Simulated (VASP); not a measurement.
# ZrCu5 (F-43m) in VASP: a series of runs

ZrCu5 is run at these levels: PBEsol; tasks: single point, relaxation of cell and atoms.

All numbers are computed with VASP 6.6.1; they aren't measurements. Logs are shortened: lines on timing, memory, paths and dates and some standing lists are left out, and cuts for length are marked.

**1. The cell of the first run**

It takes space group F-43m (No. 216, cubic). The conventional cell has a = 6.719 Å, b = 6.719 Å, c = 6.719 Å, α = 90.00°, β = 90.00°, γ = 90.00°. Zr (site symmetry -43m) has 16 Cu at 2.79 to 2.91 Å within 3.7 Å. Cu (site symmetry -43m) has 12 Cu at 2.78 Å and 4 Zr at 2.91 Å within 3.7 Å. Cu (site symmetry 3m) has 9 Cu at 2.36 to 2.78 Å and 3 Zr at 2.79 Å within 3.1 Å.

**2. Single point, PBEsol (12.64 Å³/atom)**

Contents of INCAR:

```
PREC = Accurate
ENCUT = 520
EDIFF = 1E-6
ISMEAR = 0
SIGMA = 0.1
LREAL = False
LASPH = True
NELM = 60
ALGO = Fast
ISIF = 2
LWAVE = False
LCHARG = False
GGA = PS
NBANDS = 42
```

Contents of KPOINTS:

```
regular mesh
0
Gamma
  10 10 10
```

Contents of POSCAR:

```
ZrCu5
1.0
    0.0000000000      3.3597441112      3.3597441112
    3.3597441112      0.0000000000      3.3597441112
    3.3597441112      3.3597441112      0.0000000000
Zr Cu
1 5
Direct
    0.0000000000      0.0000000000      0.0000000000
    0.7500000000      0.7500000000      0.7500000000
    0.3757583130      0.8727250611      0.3757583130
    0.3757583130      0.3757583130      0.8727250611
    0.3757583130      0.3757583130      0.3757583130
    0.8727250611      0.3757583130      0.3757583130
```

Potentials or basis: VASP PAW PBE potentials, release 64 (Zr_sv, Cu).

Launch:

```bash
$ cat potpaw_PBE.64/Zr_sv/POTCAR potpaw_PBE.64/Cu/POTCAR > POTCAR
$ mpirun -np 1 vasp_std > vasp.out
```

OUTCAR:

```text
PREC = Accurate
   ENCUT = 520
   EDIFF = 1E-6
   ISMEAR = 0
   LREAL = False
   LASPH = True
   NELM = 60
   ISIF = 2
   GGA = PS

 ion  position               nearest neighbor table
   1  0.000  0.000  0.000-   3 2.79   6 2.79   4 2.79   6 2.79   3 2.79   4 2.79   5 2.79   5 2.79
                             5 2.79   4 2.79   6 2.79   3 2.79   2 2.91   2 2.91   2 2.91   2 2.91
   2  0.750  0.750  0.750-   3 2.78   6 2.78   4 2.78   5 2.78   5 2.78   5 2.78   3 2.78   3 2.78
                             6 2.78   4 2.78   4 2.78   6 2.78   1 2.91   1 2.91   1 2.91   1 2.91
   3  0.376  0.873  0.376-   4 2.36   5 2.36   6 2.36   4 2.39   5 2.39   6 2.39   2 2.78   2 2.78
                             2 2.78   1 2.79   1 2.79   1 2.79
   4  0.376  0.376  0.873-   3 2.36   5 2.36   6 2.36   5 2.39   3 2.39   6 2.39   2 2.78   2 2.78
                             2 2.78   1 2.79   1 2.79   1 2.79
   5  0.376  0.376  0.376-   3 2.36   4 2.36   6 2.36   4 2.39   3 2.39   6 2.39   2 2.78   2 2.78
                             2 2.78   1 2.79   1 2.79   1 2.79
   6  0.873  0.376  0.376-   3 2.36   4 2.36   5 2.36   5 2.39   4 2.39   3 2.39   2 2.78   2 2.78
                             2 2.78   1 2.79   1 2.79   1 2.79

  LATTYP: Found a face centered cubic cell.
 ALAT       =     6.7194882224

  Lattice vectors:

 A1 = (   0.0000000000,   3.3597441112,   3.3597441112)
 A2 = (   3.3597441112,   0.0000000000,   3.3597441112)
 A3 = (   3.3597441112,   3.3597441112,   0.0000000000)

Analysis of symmetry for initial positions (statically):
=====================================================================
 Subroutine PRICEL returns:
 Original cell was already a primitive cell.

 Routine SETGRP: Setting up the symmetry group for a
 face centered cubic supercell.

 Subroutine GETGRP returns: Found 24 space group operations
 (whereof 24 operations were pure point group operations)
 out of a pool of 48 trial point group operations.

The static configuration has the point symmetry T_d .

Analysis of symmetry for dynamics (positions and initial velocities):
=====================================================================
 Subroutine PRICEL returns:
 Original cell was already a primitive cell.

 Routine SETGRP: Setting up the symmetry group for a
 face centered cubic supercell.

 Subroutine GETGRP returns: Found 24 space group operations
 (whereof 24 operations were pure point group operations)
 out of a pool of 48 trial point group operations.

The dynamic configuration has the point symmetry T_d .

 Subroutine INISYM returns: Found 24 space group operations
 (whereof 24 operations are pure point group operations),
 and found     1 'primitive' translations

----------------------------------------------------------------------------------------

                                     Primitive cell

  volume of cell :      75.8488

  direct lattice vectors                    reciprocal lattice vectors
     0.000000000  3.359744111  3.359744111    -0.148820858  0.148820858  0.148820858
     3.359744111  0.000000000  3.359744111     0.148820858 -0.148820858  0.148820858
     3.359744111  3.359744111  0.000000000     0.148820858  0.148820858 -0.148820858

  length of vectors
     4.751395688  4.751395688  4.751395688     0.257765287  0.257765287  0.257765287

  position of ions in fractional coordinates (direct lattice)
     0.000000000  0.000000000  0.000000000
     0.750000000  0.750000000  0.750000000
     0.375758313  0.872725061  0.375758313
     0.375758313  0.375758313  0.872725061
     0.375758313  0.375758313  0.375758313
     0.872725061  0.375758313  0.375758313

  ion indices of the primitive-cell ions
   primitive index   ion index
                 1           1
                 2           2
                 3           3
                 4           4
                 5           5
                 6           6

----------------------------------------------------------------------------------------

 KPOINTS: regular mesh

Automatic generation of k-mesh.
 Grid dimensions read from file:
 generate k-points for:   10   10   10

 Generating k-lattice:

  Cartesian coordinates                     Fractional coordinates (reciprocal lattice)
    -0.014882086  0.014882086  0.014882086     0.100000000  0.000000000  0.000000000
     0.014882086 -0.014882086  0.014882086     0.000000000  0.100000000  0.000000000
     0.014882086  0.014882086 -0.014882086     0.000000000  0.000000000  0.100000000

  Length of vectors
     0.025776529  0.025776529  0.025776529

  Shift w.r.t. Gamma in fractional coordinates (k-lattice)
     0.000000000  0.000000000  0.000000000

 Subroutine IBZKPT returns following result:
 ===========================================

 Found     47 irreducible k-points:

 Following reciprocal coordinates:
            Coordinates               Weight
  0.000000  0.000000  0.000000      1.000000
  0.100000  0.000000  0.000000      8.000000
  0.200000  0.000000  0.000000      8.000000
  0.300000  0.000000  0.000000      8.000000
  0.400000  0.000000  0.000000      8.000000
  0.500000  0.000000  0.000000      4.000000
[... 16 lines left out ...]
  0.300000  0.300000  0.000000      6.000000
  0.400000  0.300000  0.000000     24.000000
 [... further k-points ...]
   k-points           NKPTS =     47   k-points in BZ     NKDIM =     47   number of bands    NBANDS=     42
   number of dos      NEDOS =    301   number of ions     NIONS =      6
   total plane-waves  NPLWV =  46656
   dimension x,y,z NGX =    36 NGY =   36 NGZ =   36
   dimension x,y,z NGXF=    72 NGYF=   72 NGZF=   72
   ions per type =               1   5
   NGX,Y,Z   is equivalent  to a cutoff of  12.60, 12.60, 12.60 a.u.
   NGXF,Y,Z  is equivalent  to a cutoff of  25.19, 25.19, 25.19 a.u.
 SYSTEM =  unknown system
   PREC   = accura    normal or accurate (medium, high low for compatibility)
   ISTART =      0    job   : 0-new  1-cont  2-samecut
   ICHARG =      2    charge: 1-file 2-atom 10-const
   ISPIN  =      1    spin polarized calculation?
   LNONCOLLINEAR =      F non collinear calculations
   LSORBIT =      F    spin-orbit coupling
   LASPH  =      T    aspherical Exc in radial PAW
   ENCUT  =  520.0 eV  38.22 Ry    6.18 a.u.   8.83  8.83  8.83*2*pi/ulx,y,z
   NELM   =     60;   NELMIN=  2; NELMDL= -5     # of ELM steps
   EDIFF  = 0.1E-05   stopping-criterion for ELM
   LREAL  =      F    real-space projection
   EDIFFG = 0.1E-04   stopping-criterion for IOM
   NSW    =      0    number of steps for IOM
   IBRION =     -1    ionic relax: 0-MD 1-quasi-New 2-CG
   NFREE  =      0    steps in history (QN), initial steepest desc. (CG)
   ISIF   =      2    stress and relaxation
   ISYM   =      2    0-nonsym 1-usesym 2-fastsym
   POTIM  = 0.5000    time-step for ionic-motion
   TEBEG  =    0.0;   TEEND  =   0.0 temperature during run
   PSTRESS=    0.0 pullay stress
   NELECT =      67.0000    total number of electrons
   NUPDOWN=      -1.0000    fix difference up-down
   EMIN   =  10.00;   EMAX   =-10.00  energy-range for DOS
   EFERMI =   0.00;   METHOD = LEGACY
   ISMEAR =     0;   SIGMA  =   0.10  broadening in eV -4-tet -1-fermi 0-gaus
   EFERMI_NEDOS =   21; number of points for ismear=-14 and -15
   IALGO  =     68    algorithm
   IMIX   =      4    mixing-type and parameters
     AMIX     =   0.40;   BMIX     =  1.00
     AMIX_MAG =   1.60;   BMIX_MAG =  1.00
  volume/ion in A,a.u.               =      12.64        85.31
  Fermi-wavevector in a.u.,A,eV,Ry     =   1.570786  2.968354 33.570570  2.467367
  Thomas-Fermi vector in A             =   2.672467
   LORBIT       =      0    0 simple, 1 ext, 2 COOP (PROOUT), +10 PAW based schemes
   GGA     = PS    functional components
   LHFCALC =     F    Hartree Fock is set to
   AEXX    =    0.0000 exact exchange contribution
   IVDW    =     0    specifies the selected vdW correction
   LEPSILON=     F    determine dielectric tensor
   LRPA    =     F    only Hartree local field effects (RPA)
 non-spin polarized calculation
 RMM-DIIS sequential band-by-band and
 Gauss-broadening in eV      SIGMA  =   0.10
  energy-cutoff  :      520.00
  volume of cell :       75.85
 maximum number of plane-waves:      2085
   NGX = 17   NGY = 17   NGZ = 17

 number of electron      67.0000018 magnetization

 Free energy of the ion-electron system (eV)
  ---------------------------------------------------
  ext. energy  EPLUGINS =         0.00000000
  ---------------------------------------------------
  free energy    TOTEN  =       -31.38262135 eV

  energy without entropy =      -31.36419598  energy(sigma->0) =      -31.37340867

 E-fermi :   8.9912     XC(G=0): -12.8982

 val. band max:        8.9795959242   @ k =  -0.2000   0.1000   0.0000
 cond. band min:       9.0087474698   @ k =   0.4000   0.2000   0.1000
 fundamental gap:      0.0291515456
 Fermi energy:         8.9911798785

 k-point     1 :       0.0000    0.0000    0.0000
  band No.  band energies     occupation
      1     -40.1093      2.00000
      2     -18.1998      2.00000
      3     -18.1998      2.00000
      4     -18.1998      2.00000
      5      -0.3039      2.00000
      6       3.2526      2.00000
[... 34 lines left out ...]
     41      16.6452      0.00000
     42      16.6819      0.00000

 k-point     2 :       0.1000    0.0000    0.0000
  band No.  band energies     occupation
      1     -40.1092      2.00000
      2     -18.2018      2.00000
      3     -18.1999      2.00000
      4     -18.1999      2.00000
      5      -0.1903      2.00000
      6       3.2828      2.00000
[... 34 lines left out ...]
     41      16.1153      0.00000
     42      16.1975      0.00000

 k-point     3 :       0.2000    0.0000    0.0000
  band No.  band energies     occupation
      1     -40.1090      2.00000
      2     -18.2072      2.00000
      3     -18.2003      2.00000
      4     -18.2003      2.00000
      5       0.1422      2.00000
      6       3.3327      2.00000
[... 897 lines left out ...]
      4     -18.2040      2.00000
      5       0.9677      2.00000
      6       3.4413      2.00000
[... 34 lines left out ...]
     41      16.7084      0.00000
     42      16.8227      0.00000

 k-point    24 :       0.4000    0.3000    0.0000
  band No.  band energies     occupation
      1     -40.1084      2.00000
      2     -18.2153      2.00000
      3     -18.2053      2.00000
      4     -18.2046      2.00000
      5       1.4306      2.00000
      6       3.3610      2.00000
[... 34 lines left out ...]
     41      16.6295      0.00000
     42      16.8161      0.00000

 [... further k-points ...]
[... 5 lines left out ...]
  --------------------------------------------------------------------------------------
  -------------------------------------------------------------------------------------
  Total        2.7703819      2.7703819      2.7703819     -0.0000000      0.0000000      0.0000000
  in kB       58.5196380     58.5196380     58.5196380     -0.0000000      0.0000000      0.0000000
  external PRESSURE =      58.5196380 kB  Pullay stress =       0.0000000 kB

 VOLUME and BASIS-vectors are now :
 -----------------------------------------------------------------------------
  energy-cutoff  :      520.00
  volume of cell :       75.85
      direct lattice vectors                 reciprocal lattice vectors
     0.000000000  3.359744111  3.359744111    -0.148820858  0.148820858  0.148820858
     3.359744111  0.000000000  3.359744111     0.148820858 -0.148820858  0.148820858
     3.359744111  3.359744111  0.000000000     0.148820858  0.148820858 -0.148820858

 POSITION                                       TOTAL-FORCE (eV/Angst)
 -----------------------------------------------------------------------------------
      0.00000      0.00000      0.00000        -0.000000     -0.000000     -0.000000
      5.03962      5.03962      5.03962        -0.000000     -0.000000     -0.000000
      4.19458      2.52490      4.19458        -0.003624      0.003624     -0.003624
      4.19458      4.19458      2.52490        -0.003624     -0.003624      0.003624
      2.52490      2.52490      2.52490         0.003624      0.003624      0.003624
      2.52490      4.19458      4.19458         0.003624     -0.003624     -0.003624
 -----------------------------------------------------------------------------------
    total drift:                                0.000000      0.000000     -0.000000

  FREE ENERGIE OF THE ION-ELECTRON SYSTEM (eV)
  ---------------------------------------------------
  free  energy   TOTEN  =       -31.3826213543 eV

  energy  without entropy=      -31.3641959807  energy(sigma->0) =      -31.37340867
```

Run time: 4.8 min. Hardware: 1 thread of AMD EPYC 7R13 (Zen 3), shared host; peak memory 0.26 GiB.

Results:

- Free energy: -31.3826 eV
- Pressure: 5.9 GPa
- Largest force: 0.006 eV/Å
- Band gap on the k mesh: zero (an odd number of electrons rules out a gap without spin polarisation)

Forces on the atoms (eV/Å):
```
Zr   0.000  0.000  0.000
Cu   0.000  0.000  0.000
Cu  -0.004  0.004 -0.004
Cu  -0.004 -0.004  0.004
Cu   0.004  0.004  0.004
Cu   0.004 -0.004 -0.004
```

Caveat: the cell stands under pressure; the PAW data sets were made with another functional, which shifts forces and pressure a little.

(Continued in part 2 of 2.)

The gap in the log of VASP goes by the Fermi energy; the results here count the filled bands.